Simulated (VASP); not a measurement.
# La4BrCl3O4 in VASP: single point with PBEsol

Aim: the single point of La4BrCl3O4 with PBEsol.

All numbers are computed with VASP 6.6.1; they aren't measurements. Logs are shortened: lines on timing, memory, paths and dates and some standing lists are left out, and cuts for length are marked.

### 1 The cell of the first run

The cell holds a disordered packing, 24 atoms: a = 8.223 Å, b = 8.223 Å, c = 8.223 Å, α = 90.00°, β = 90.00°, γ = 90.00°.

### 2 Single point, PBEsol

Contents of INCAR:

```
SYSTEM = La4BrCl3O4
  ALGO = Normal
  EDIFF = 1E-7
  ENCUT = 520
  GGA = PS
  ISIF = 2
  ISMEAR = 0
  LASPH = .True.
  LCHARG = .False.
  LREAL = Auto
  LWAVE = .False.
  NBANDS = 114
  NELM = 100
  PREC = Accurate
  SIGMA = 0.05
```

Contents of KPOINTS:

```
k-points
0
Gamma
  2 2 2
  0 0 0
```

Contents of POSCAR:

```
La4BrCl3O4
1.0
    8.2226799767      0.0000000000      0.0000000000
    0.0000000000      8.2226799767      0.0000000000
    0.0000000000      0.0000000000      8.2226799767
Br Cl La O
2 6 8 8
Direct
    0.1364714543      0.1807212690      0.6235551202
    0.2991423209      0.5532238215      0.4769178911
    0.1115500101     -0.0025659372      1.0567941545
    0.8531452677      0.8726395069      0.3761392176
    0.7270294520      0.6112371125      1.0599523423
    0.0664305858      0.6826043203      0.8256176947
    0.7183674058      0.5546537241      0.6459481969
    0.5032134617      0.8953185482      0.6574006172
    0.5055000916      0.8324383068      0.2844192048
    0.5242989522      0.2298762672      0.1179258757
    0.4247262350      0.6150961214      0.8551500652
    0.7837141070      0.9520105548      0.8803064175
    0.9378329278      0.2134712592      0.2898346347
    0.9158172954      0.3598329712      0.8582521892
    0.0855999789      0.6624249971      0.1891988960
    0.5336482235      0.2398216929      0.5744005540
    0.6907268379      0.2962650717      0.3474738227
    0.8009516570      0.1891105075      0.0432549218
    0.3374190251      0.6747132155      0.1073237953
    0.7590254600      0.1653837058      0.7179487270
    0.4570289806      0.3573097105      0.8582526777
    0.4311896872      1.0814760254      0.3382897319
    1.0393604780      0.4126307831      0.1195663196
    0.5713064853      0.9578568968      0.0474032608
```

Potentials or basis: VASP PAW PBE potentials, release 64 (Br, Cl, La, O).

On the command line:

```sh
> cat potpaw_PBE.64/Br/POTCAR potpaw_PBE.64/Cl/POTCAR potpaw_PBE.64/La/POTCAR potpaw_PBE.64/O/POTCAR > POTCAR
> mpirun -np 1 vasp_std > vasp.out
```

OUTCAR:

```text
SYSTEM = La4BrCl3O4
   EDIFF = 1E-7
   ENCUT = 520
   GGA = PS
   ISIF = 2
   ISMEAR = 0
   LASPH = .True.
   LREAL = Auto
   NELM = 100
   PREC = Accurate

 ion  position               nearest neighbor table
   1  0.136  0.181  0.624-  14 3.03  13 3.20
   2  0.299  0.553  0.477-  15 3.08
   3  0.112  0.997  0.057-  15 2.97  13 2.98  12 3.08
   4  0.853  0.873  0.376-  13 2.97   9 2.97  15 3.00
   5  0.727  0.611  0.060-  11 3.00  14 3.07  15 3.16   9 3.17
   6  0.066  0.683  0.826-  14 2.94  15 3.00  11 3.01
   7  0.718  0.555  0.646-  14 2.87  11 3.01  16 3.06
   8  0.503  0.895  0.657-  11 2.89  16 2.92  12 2.98   9 3.11
   9  0.506  0.832  0.284-  22 2.18  24 2.27  19 2.39   4 2.97   8 3.11   5 3.17  10 3.55
  10  0.524  0.230  0.118-  22 2.31  24 2.34  18 2.38  17 2.39  21 2.44   9 3.55
  11  0.425  0.615  0.855-  21 2.14  19 2.25   8 2.89   5 3.00   7 3.01   6 3.01
  12  0.784  0.952  0.880-  20 2.21  24 2.22  18 2.37   8 2.98   3 3.08  14 3.53
  13  0.938  0.213  0.290-  17 2.19  23 2.31  18 2.33   4 2.97   3 2.98   1 3.20
  14  0.916  0.360  0.858-  18 2.28  20 2.36  23 2.42   7 2.87   6 2.94   1 3.03   5 3.07  12 3.53

  15  0.086  0.662  0.189-  23 2.17  19 2.18   3 2.97   6 3.00   4 3.00   2 3.08   5 3.16
  16  0.534  0.240  0.574-  20 2.28  17 2.32  22 2.48  21 2.60   8 2.92   7 3.06
  17  0.691  0.296  0.347-  13 2.19  16 2.32  10 2.39
  18  0.801  0.189  0.043-  14 2.28  13 2.33  12 2.37  10 2.38
  19  0.337  0.675  0.107-  15 2.18  11 2.25   9 2.39
  20  0.759  0.165  0.718-  12 2.21  16 2.28  14 2.36
  21  0.457  0.357  0.858-  11 2.14  10 2.44  16 2.60
  22  0.431  0.081  0.338-   9 2.18  10 2.31  16 2.48
  23  0.039  0.413  0.120-  15 2.17  13 2.31  14 2.42
  24  0.571  0.958  0.047-  12 2.22   9 2.27  10 2.34

  LATTYP: Found a simple cubic cell.
 ALAT       =     8.2226799767

  Lattice vectors:

 A1 = (   8.2226799767,   0.0000000000,   0.0000000000)
 A2 = (   0.0000000000,   8.2226799767,   0.0000000000)
 A3 = (   0.0000000000,   0.0000000000,   8.2226799767)

Analysis of symmetry for initial positions (statically):
=====================================================================
 Subroutine PRICEL returns:
 Original cell was already a primitive cell.

 Routine SETGRP: Setting up the symmetry group for a
 simple cubic supercell.

 Subroutine GETGRP returns: Found  1 space group operations
 (whereof  1 operations were pure point group operations)
 out of a pool of 48 trial point group operations.

The static configuration has the point symmetry C_1 .

Analysis of symmetry for dynamics (positions and initial velocities):
=====================================================================
 Subroutine PRICEL returns:
 Original cell was already a primitive cell.

 Routine SETGRP: Setting up the symmetry group for a
 simple cubic supercell.

 Subroutine GETGRP returns: Found  1 space group operations
 (whereof  1 operations were pure point group operations)
 out of a pool of 48 trial point group operations.

The dynamic configuration has the point symmetry C_1 .

 Subroutine INISYM returns: Found  1 space group operations
 (whereof  1 operations are pure point group operations),
 and found     1 'primitive' translations

----------------------------------------------------------------------------------------

                                     Primitive cell

  volume of cell :     555.9557

  direct lattice vectors                    reciprocal lattice vectors
     8.222679977  0.000000000  0.000000000     0.121614851  0.000000000  0.000000000
     0.000000000  8.222679977  0.000000000     0.000000000  0.121614851  0.000000000
     0.000000000  0.000000000  8.222679977     0.000000000  0.000000000  0.121614851

  length of vectors
     8.222679977  8.222679977  8.222679977     0.121614851  0.121614851  0.121614851

  position of ions in fractional coordinates (direct lattice)
     0.136471454  0.180721269  0.623555120
     0.299142321  0.553223821  0.476917891
     0.111550010  0.997434063  0.056794154
     0.853145268  0.872639507  0.376139218
     0.727029452  0.611237112  0.059952342
     0.066430586  0.682604320  0.825617695
[... 16 lines left out ...]
     0.039360478  0.412630783  0.119566320
     0.571306485  0.957856897  0.047403261

  ion indices of the primitive-cell ions
   primitive index   ion index
                 1           1
                 2           2
                 3           3
                 4           4
                 5           5
                 6           6
[... 16 lines left out ...]
                23          23
                24          24

----------------------------------------------------------------------------------------

 KPOINTS: k-points

Automatic generation of k-mesh.
 Grid dimensions read from file:
 generate k-points for:    2    2    2

 Generating k-lattice:

  Cartesian coordinates                     Fractional coordinates (reciprocal lattice)
     0.060807425  0.000000000  0.000000000     0.500000000  0.000000000  0.000000000
     0.000000000  0.060807425  0.000000000     0.000000000  0.500000000  0.000000000
     0.000000000  0.000000000  0.060807425     0.000000000  0.000000000  0.500000000

  Length of vectors
     0.060807425  0.060807425  0.060807425

  Shift w.r.t. Gamma in fractional coordinates (k-lattice)
     0.000000000  0.000000000  0.000000000

 Subroutine IBZKPT returns following result:
 ===========================================

 Found      8 irreducible k-points:

 Following reciprocal coordinates:
            Coordinates               Weight
  0.000000  0.000000  0.000000      1.000000
  0.500000  0.000000  0.000000      1.000000
  0.000000  0.500000  0.000000      1.000000
  0.000000  0.000000  0.500000      1.000000
  0.500000  0.500000  0.000000      1.000000
  0.000000  0.500000  0.500000      1.000000
  0.500000  0.000000  0.500000      1.000000
  0.500000  0.500000  0.500000      1.000000
   k-points           NKPTS =      8   k-points in BZ     NKDIM =      8   number of bands    NBANDS=    114
   number of dos      NEDOS =    301   number of ions     NIONS =     24
   total plane-waves  NPLWV = 262144
   dimension x,y,z NGX =    64 NGY =   64 NGZ =   64
   dimension x,y,z NGXF=   128 NGYF=  128 NGZF=  128
   ions per type =               2   6   8   8
   NGX,Y,Z   is equivalent  to a cutoff of  12.94, 12.94, 12.94 a.u.
   NGXF,Y,Z  is equivalent  to a cutoff of  25.88, 25.88, 25.88 a.u.
 SYSTEM =  La4BrCl3O4
   PREC   = accura    normal or accurate (medium, high low for compatibility)
   ISTART =      0    job   : 0-new  1-cont  2-samecut
   ICHARG =      2    charge: 1-file 2-atom 10-const
   ISPIN  =      1    spin polarized calculation?
   LNONCOLLINEAR =      F non collinear calculations
   LSORBIT =      F    spin-orbit coupling
   LASPH  =      T    aspherical Exc in radial PAW
   ENCUT  =  520.0 eV  38.22 Ry    6.18 a.u.  15.29 15.29 15.29*2*pi/ulx,y,z
   NELM   =    100;   NELMIN=  2; NELMDL= -5     # of ELM steps
   EDIFF  = 0.1E-06   stopping-criterion for ELM
   LREAL  =      T    real-space projection
   EDIFFG = 0.1E-05   stopping-criterion for IOM
   NSW    =      0    number of steps for IOM
   IBRION =     -1    ionic relax: 0-MD 1-quasi-New 2-CG
   NFREE  =      0    steps in history (QN), initial steepest desc. (CG)
   ISIF   =      2    stress and relaxation
   ISYM   =      2    0-nonsym 1-usesym 2-fastsym
   POTIM  = 0.5000    time-step for ionic-motion
   TEBEG  =    0.0;   TEEND  =   0.0 temperature during run
   PSTRESS=    0.0 pullay stress
   NELECT =     192.0000    total number of electrons
   NUPDOWN=      -1.0000    fix difference up-down
   EMIN   =  10.00;   EMAX   =-10.00  energy-range for DOS
   EFERMI =   0.00;   METHOD = LEGACY
   ISMEAR =     0;   SIGMA  =   0.05  broadening in eV -4-tet -1-fermi 0-gaus
   EFERMI_NEDOS =   21; number of points for ismear=-14 and -15
   IALGO  =     38    algorithm
   IMIX   =      4    mixing-type and parameters
     AMIX     =   0.40;   BMIX     =  1.00
     AMIX_MAG =   1.60;   BMIX_MAG =  1.00
  volume/ion in A,a.u.               =      23.16       156.32
  Fermi-wavevector in a.u.,A,eV,Ry     =   1.148582  2.170504 17.949346  1.319240
  Thomas-Fermi vector in A             =   2.285256
   LORBIT       =      0    0 simple, 1 ext, 2 COOP (PROOUT), +10 PAW based schemes
   GGA     = PS    functional components
   LHFCALC =     F    Hartree Fock is set to
   AEXX    =    0.0000 exact exchange contribution
   IVDW    =     0    specifies the selected vdW correction
   LEPSILON=     F    determine dielectric tensor
   LRPA    =     F    only Hartree local field effects (RPA)
 non-spin polarized calculation
 Gauss-broadening in eV      SIGMA  =   0.05
  energy-cutoff  :      520.00
  volume of cell :      555.96
 maximum number of plane-waves:     15036
 NGX is ok and might be reduce to    64
   NGX = 31   NGY = 31   NGZ = 31

 number of electron     191.9999997 magnetization

 Free energy of the ion-electron system (eV)
  ---------------------------------------------------
  ext. energy  EPLUGINS =         0.00000000
  ---------------------------------------------------
  free energy    TOTEN  =      -169.72283663 eV

  energy without entropy =     -169.72283663  energy(sigma->0) =     -169.72283663

 E-fermi :   3.6978     XC(G=0):  -9.2408

 val. band max:        3.3928875657   @ k =   0.0000   0.5000   0.5000
 cond. band min:       7.1296712631   @ k =   0.5000   0.5000   0.0000
 fundamental gap:      3.7367836974
 Fermi energy:         3.6978010377

 k-point     1 :       0.0000    0.0000    0.0000
  band No.  band energies     occupation
      1     -27.0634      2.00000
      2     -26.9448      2.00000
      3     -26.8284      2.00000
      4     -26.7845      2.00000
      5     -26.7146      2.00000
      6     -26.6880      2.00000
[... 100 lines left out ...]
    107       7.8966      0.00000
    108       7.9308      0.00000
[... 775 lines left out ...]
    107       7.9223      0.00000
    108       7.9468      0.00000
 [bands above 108 left out]

------------------------ aborting loop because EDIFF is reached ----------------------------------------

  FORCE on cell =-STRESS in cart. coord.  units (eV):
  Direction    XX          YY          ZZ          XY          YZ          ZX
  --------------------------------------------------------------------------------------
  -------------------------------------------------------------------------------------
  Total        1.6417424      3.7047131     -5.5001378      3.9368970     -2.8098160     -1.4360972
  in kB        4.7312449     10.6764039    -15.8505373     11.3455217     -8.0974505     -4.1386078
  external PRESSURE =      -0.1476295 kB  Pullay stress =       0.0000000 kB

 VOLUME and BASIS-vectors are now :
 -----------------------------------------------------------------------------
  energy-cutoff  :      520.00
  volume of cell :      555.96
      direct lattice vectors                 reciprocal lattice vectors
     8.222679977  0.000000000  0.000000000     0.121614851  0.000000000  0.000000000
     0.000000000  8.222679977  0.000000000     0.000000000  0.121614851  0.000000000
     0.000000000  0.000000000  8.222679977     0.000000000  0.000000000  0.121614851

 POSITION                                       TOTAL-FORCE (eV/Angst)
 -----------------------------------------------------------------------------------
      1.12216      1.48601      5.12729         0.059816     -0.029119     -0.012834
      2.45975      4.54898      3.92154         0.044632      0.026918      0.014526
      0.91724      8.20158      0.46700         0.020680      0.085402      0.111615
      7.01514      7.17544      3.09287         0.022073     -0.003691     -0.009384
      5.97813      5.02601      0.49297        -0.116358     -0.008510      0.048273
      0.54624      5.61284      6.78879         0.099499     -0.017962      0.003906
[... 16 lines left out ...]
      0.32365      3.39293      0.98316         0.137548     -0.105548      0.108497
      4.69767      7.87615      0.38978        -0.132268     -0.099805     -0.001930
 -----------------------------------------------------------------------------------
    total drift:                               -0.002248     -0.014902      0.012179

  FREE ENERGIE OF THE ION-ELECTRON SYSTEM (eV)
  ---------------------------------------------------
  free  energy   TOTEN  =      -169.7228366323 eV

  energy  without entropy=     -169.7228366323  energy(sigma->0) =     -169.72283663
```

It took 59 min on 1 thread of Intel Xeon 8259CL, shared host; peak memory 0.79 GiB.

Results:

| Quantity | Value |
| --- | --- |
| Free energy | -169.7228 eV |
| Pressure | 0.0 GPa |
| Largest force | 0.381 eV/Å |
| Band gap on the k mesh | 3.74 eV (least direct gap 3.79 eV) |

Forces on the atoms (eV/Å):
```
Br   0.060 -0.029 -0.013
Br   0.045  0.027  0.015
Cl   0.021  0.085  0.112
Cl   0.022 -0.004 -0.009
Cl  -0.116 -0.009  0.048
Cl   0.099 -0.018  0.004
Cl  -0.049  0.044 -0.077
Cl  -0.016  0.021  0.013
La   0.120 -0.018 -0.046
La   0.050 -0.068 -0.104
La  -0.243  0.013 -0.106
La   0.040  0.013 -0.008
La  -0.066  0.076 -0.006
La  -0.120 -0.015  0.038
La  -0.183  0.036 -0.277
La  -0.089 -0.092  0.083
O    0.023 -0.064 -0.026
O   -0.031  0.018 -0.061
O    0.240 -0.006  0.296
O    0.107  0.080 -0.020
O    0.038  0.106  0.036
O    0.043  0.009  0.002
O    0.138 -0.106  0.108
O   -0.132 -0.100 -0.002
```

Stress tensor (GPa, compression positive):
```
 0.47  1.13 -0.41
 1.13  1.07 -0.81
-0.41 -0.81 -1.59
```

Levels at points of the mesh, in eV from the valence-band top:
```
           k point  band 94  band 95  band 96  band 97  band 98  band 99
(0.00, 0.00, 0.00)    -0.32    -0.22    -0.14     3.75     3.91     3.95
(0.50, 0.00, 0.00)    -0.34    -0.24    -0.08     3.82     3.89     4.09
(0.00, 0.50, 0.00)    -0.26    -0.20    -0.16     3.75     3.88     4.12
(0.00, 0.00, 0.50)    -0.38    -0.24    -0.03     3.87     3.94     4.09
(0.50, 0.50, 0.00)    -0.35    -0.25    -0.08     3.74     3.93     4.12
(0.00, 0.50, 0.50)    -0.34    -0.17     0.00     3.79     3.90     4.09
(0.50, 0.00, 0.50)    -0.36    -0.22    -0.18     3.84     3.97     4.16
(0.50, 0.50, 0.50)    -0.32    -0.22    -0.08     3.74     4.01     4.08
```

Caveat: the PAW data sets were made with another functional, which shifts forces and pressure a little; spin-orbit coupling is left out, which moves the levels of the heavy elements.
